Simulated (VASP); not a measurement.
# Be3Pd (I4/mmm) in VASP: a series of runs, part 2 of 2

VASP 6.6.1. Earlier steps stand in the parts before.

**3. Single point, r2SCAN**

This run uses another cell than the first one, of 10.52 Å³/atom.

POSCAR

```
Be3Pd
1.0
   -1.6928713260      1.6928713260      3.6723629536
    1.6928713260     -1.6928713260      3.6723629536
    1.6928713260      1.6928713260     -3.6723629536
Be Pd
3 1
Direct
    0.7500000000      0.2500000000      0.5000000000
    0.2500000000      0.7500000000      0.5000000000
    0.5000000000      0.5000000000      0.0000000000
    0.0000000000      0.0000000000      0.0000000000
```

INCAR.step1

```
SYSTEM = Be3Pd
ALGO     = Normal         ! electronic algorithm
EDIFF    = 1E-4           ! SCF threshold, eV
ENCUT    = 520            ! plane-wave cutoff, eV
GGA      = PE             ! functional
ISMEAR   = -1             ! smearing method
LASPH    = .TRUE.         ! aspherical terms in the spheres
LCHARG   = .FALSE.        ! write CHGCAR
LREAL    = .FALSE.        ! projectors in reciprocal space
LWAVE    = .TRUE.         ! write WAVECAR
NBANDS   = 16             ! bands
NELM     = 80             ! most SCF steps
PREC     = Accurate       ! precision mode
SIGMA    = 0.1            ! smearing width, eV
```

INCAR.step2

```
SYSTEM = Be3Pd
ALGO     = Normal         ! electronic algorithm
EDIFF    = 1E-7           ! SCF threshold, eV
ENCUT    = 520            ! plane-wave cutoff, eV
ISIF     = 2              ! what is computed and relaxed
ISMEAR   = -1             ! smearing method
ISTART   = 1            
LASPH    = .TRUE.         ! aspherical terms in the spheres
LCHARG   = .FALSE.        ! write CHGCAR
LMIXTAU  = .TRUE.       
LREAL    = .FALSE.        ! projectors in reciprocal space
LWAVE    = .FALSE.        ! write WAVECAR
METAGGA  = R2SCAN         ! meta-GGA
NBANDS   = 16             ! bands
NELM     = 80             ! most SCF steps
PREC     = Accurate       ! precision mode
SIGMA    = 0.1            ! smearing width, eV
```

KPOINTS

```
k-points
0
G
  10 10 10
  0 0 0
```

Potentials or basis: VASP PAW PBE potentials, release 64 (Be, Pd).

Launch:

```sh
> cat potpaw_PBE.64/Be/POTCAR potpaw_PBE.64/Pd/POTCAR > POTCAR
> cp INCAR.step1 INCAR
> mpirun -np 1 vasp_std > vasp.out
> cp INCAR.step2 INCAR
> mpirun -np 1 vasp_std > vasp.out
```

OUTCAR:

```text
SYSTEM = Be3Pd
   EDIFF = 1E-7
   ENCUT = 520
   ISIF = 2
   ISMEAR = -1
   ISTART = 1
   LASPH = .TRUE.
   LREAL = .FALSE.
   METAGGA = R2SCAN
   NELM = 80
   PREC = Accurate

 ion  position               nearest neighbor table
   1  0.750  0.250  0.500-   4 2.50   4 2.50   4 2.50   4 2.50
   2  0.250  0.750  0.500-   4 2.50   4 2.50   4 2.50   4 2.50
   3  0.500  0.500  0.000-   4 2.39   4 2.39   4 2.39   4 2.39
   4  0.000  0.000  0.000-   3 2.39   3 2.39   3 2.39   3 2.39   2 2.50   1 2.50   2 2.50   2 2.50
                             1 2.50   1 2.50   2 2.50   1 2.50

  LATTYP: Found a body centered tetragonal cell.
 ALAT       =     3.3857426520
 C/A-ratio  =     2.1693101520

  Lattice vectors:

 A1 = (  -1.6928713260,   1.6928713260,   3.6723629536)
 A2 = (   1.6928713260,  -1.6928713260,   3.6723629536)
 A3 = (   1.6928713260,   1.6928713260,  -3.6723629536)

Analysis of symmetry for initial positions (statically):
=====================================================================
 Subroutine PRICEL returns:
 Original cell was already a primitive cell.

 Routine SETGRP: Setting up the symmetry group for a
 body centered tetragonal supercell.

 Subroutine GETGRP returns: Found 16 space group operations
 (whereof 16 operations were pure point group operations)
 out of a pool of 16 trial point group operations.

The static configuration has the point symmetry D_4h.

Analysis of symmetry for dynamics (positions and initial velocities):
=====================================================================
 Subroutine PRICEL returns:
 Original cell was already a primitive cell.

 Routine SETGRP: Setting up the symmetry group for a
 body centered tetragonal supercell.

 Subroutine GETGRP returns: Found 16 space group operations
[... 124 lines left out ...]
   IALGO  =     38    algorithm
   IMIX   =      4    mixing-type and parameters
     AMIX     =   0.40;   BMIX     =  1.00
     AMIX_MAG =   1.60;   BMIX_MAG =  1.00
  volume/ion in A,a.u.               =      10.52        71.02
  Fermi-wavevector in a.u.,A,eV,Ry     =   1.185852  2.240935 19.133110  1.406244
  Thomas-Fermi vector in A             =   2.322037
   LORBIT       =      0    0 simple, 1 ext, 2 COOP (PROOUT), +10 PAW based schemes
   METAGGA = R2SCAN    functional components
   LHFCALC =     F    Hartree Fock is set to
   AEXX    =    0.0000 exact exchange contribution
   IVDW    =     0    specifies the selected vdW correction
   LEPSILON=     F    determine dielectric tensor
   LRPA    =     F    only Hartree local field effects (RPA)
 non-spin polarized calculation
  energy-cutoff  :      520.00
  volume of cell :       42.10
 maximum number of plane-waves:      1152
 NGX is ok and might be reduce to    36
   NGX = 17   NGY = 17   NGZ = 17

 number of electron      16.0000001 magnetization

 Free energy of the ion-electron system (eV)
  ---------------------------------------------------
  ext. energy  EPLUGINS =         0.00000000
  ---------------------------------------------------
  free energy    TOTEN  =       -37.17134429 eV

  energy without entropy =      -37.14548413  energy(sigma->0) =      -37.15841421

 E-fermi :   7.4020     XC(G=0): -12.1032

 val. band max:        7.3561150471   @ k =  -0.3000  -0.3000   0.1000
 cond. band min:       7.4277165858   @ k =  -0.2000   0.2000   0.0000
 fundamental gap:      0.0716015387
 Fermi energy:         7.4020066131

 k-point     1 :       0.0000    0.0000    0.0000
  band No.  band energies     occupation
      1      -2.8826      2.00000
      2       2.2904      2.00000
      3       2.5831      2.00000
      4       3.0338      2.00000
      5       3.0338      2.00000
      6       3.9383      2.00000
[... 433 lines left out ...]
      3       2.5486      2.00000
      4       2.8331      2.00000
      5       3.1808      2.00000
      6       3.4427      2.00000
[... 8 lines left out ...]
     15      19.4252      0.00000
     16      19.8690      0.00000

 [... further k-points ...]

------------------------ aborting loop because EDIFF is reached ----------------------------------------

  FORCE on cell =-STRESS in cart. coord.  units (eV):
  Direction    XX          YY          ZZ          XY          YZ          ZX
  --------------------------------------------------------------------------------------
  -------------------------------------------------------------------------------------
  Total       -2.4616186     -2.4616186     -2.3613229      0.0000000     -0.0000000      0.0000000
  in kB      -93.6866807    -93.6866807    -89.8695312      0.0000000     -0.0000000      0.0000000
  external PRESSURE =     -92.4142975 kB  Pullay stress =       0.0000000 kB

 VOLUME and BASIS-vectors are now :
 -----------------------------------------------------------------------------
  energy-cutoff  :      520.00
  volume of cell :       42.10
      direct lattice vectors                 reciprocal lattice vectors
    -1.692871326  1.692871326  3.672362954     0.000000000  0.295356175  0.136152120
     1.692871326 -1.692871326  3.672362954     0.295356175  0.000000000  0.136152120
     1.692871326  1.692871326 -3.672362954     0.295356175  0.295356175  0.000000000

 POSITION                                       TOTAL-FORCE (eV/Angst)
 -----------------------------------------------------------------------------------
     -0.00000      1.69287      1.83618        -0.000000      0.000000     -0.000000
      1.69287     -0.00000      1.83618        -0.000000      0.000000     -0.000000
      0.00000      0.00000      3.67236         0.000000     -0.000000      0.000000
      0.00000      0.00000      0.00000         0.000000     -0.000000      0.000000
 -----------------------------------------------------------------------------------
    total drift:                               -0.000000      0.000000      0.000000

  FREE ENERGIE OF THE ION-ELECTRON SYSTEM (eV)
  ---------------------------------------------------
  free  energy   TOTEN  =       -37.1713442925 eV

  energy  without entropy=      -37.1454841333  energy(sigma->0) =      -37.15841421
```

OUTCAR.step1:

```text
SYSTEM = Be3Pd
   EDIFF = 1E-4
   ENCUT = 520
   GGA = PE
   ISMEAR = -1
   LASPH = .TRUE.
[... 686 lines left out ...]
      1.69287     -0.00000      1.83618         0.000000     -0.000000      0.000000
      0.00000      0.00000      3.67236        -0.000000      0.000000      0.000000
      0.00000      0.00000      0.00000        -0.000000      0.000000      0.000000
 -----------------------------------------------------------------------------------
    total drift:                               -0.000000      0.000000      0.000000

  FREE ENERGIE OF THE ION-ELECTRON SYSTEM (eV)
  ---------------------------------------------------
  free  energy   TOTEN  =       -17.7021077931 eV

  energy  without entropy=      -17.6742096993  energy(sigma->0) =      -17.68815875
```

OSZICAR.step1:

```text
N       E                     dE             d eps       ncg     rms          rms(c)
DAV:   1     0.503469754592E+02    0.50347E+02   -0.67185E+03  3264   0.877E+02
DAV:   2    -0.176350560212E+02   -0.67982E+02   -0.60159E+02  4216   0.184E+02
DAV:   3    -0.192291207418E+02   -0.15941E+01   -0.15835E+01  4456   0.284E+01
DAV:   4    -0.192444515114E+02   -0.15331E-01   -0.15328E-01  3736   0.338E+00
DAV:   5    -0.192448607258E+02   -0.40921E-03   -0.40921E-03  4480   0.508E-01    0.110E+01
DAV:   6    -0.183830328308E+02    0.86183E+00   -0.83859E+00  3528   0.327E+01    0.600E+00
DAV:   7    -0.177294215902E+02    0.65361E+00   -0.15911E+00  3376   0.154E+01    0.105E+00
DAV:   8    -0.177117635045E+02    0.17658E-01   -0.63891E-02  3992   0.186E+00    0.772E-01
DAV:   9    -0.177021804358E+02    0.95831E-02   -0.91037E-03  3744   0.116E+00    0.744E-02
DAV:  10    -0.177021077931E+02    0.72643E-04   -0.50570E-04  4160   0.240E-01
   1 F= -.17702108E+02 E0= -.17688159E+02  d E =-.278981E-01
```

It took 4.1 min on 1 thread of AMD EPYC 9R45 (Zen 5), shared host; peak memory 0.23 GiB.

Results:

```
Free energy            : -37.1713 eV
Pressure               : -9.2 GPa
Band gap on the k mesh : zero (bands 8 and 9 overlap by 5.06 eV)
```

Stress tensor (GPa, compression positive):
```
-9.37  0.00  0.00
 0.00 -9.37  0.00
 0.00  0.00 -8.99
```

Levels at points of the mesh, in eV from the Fermi level:
```
           k point  band 4  band 5  band 6  band 7  band 8  band 9  band 10  band 11  band 12  band 13
(0.00, 0.00, 0.00)   -4.37   -4.37   -3.46   -1.75    3.56    3.56     4.08     4.08     5.72     5.88
(0.50, 0.00, 0.00)   -4.64   -4.00   -3.72   -2.36   -0.96    1.42     4.50     5.64     7.41     8.94
(0.50, 0.50, 0.00)   -4.23   -3.86   -3.41   -2.75   -2.54   -1.13     3.55     3.56     6.16     7.36
(0.50, 0.50, 0.50)   -3.59   -3.58   -3.58   -3.42   -0.16   -0.16     6.61     8.17     8.26     8.56
```

Caveat: the cell stands under tension; the PAW data sets were made with another functional, which shifts forces and pressure a little.

The gap in the log of VASP goes by the Fermi energy; the results here count the filled bands.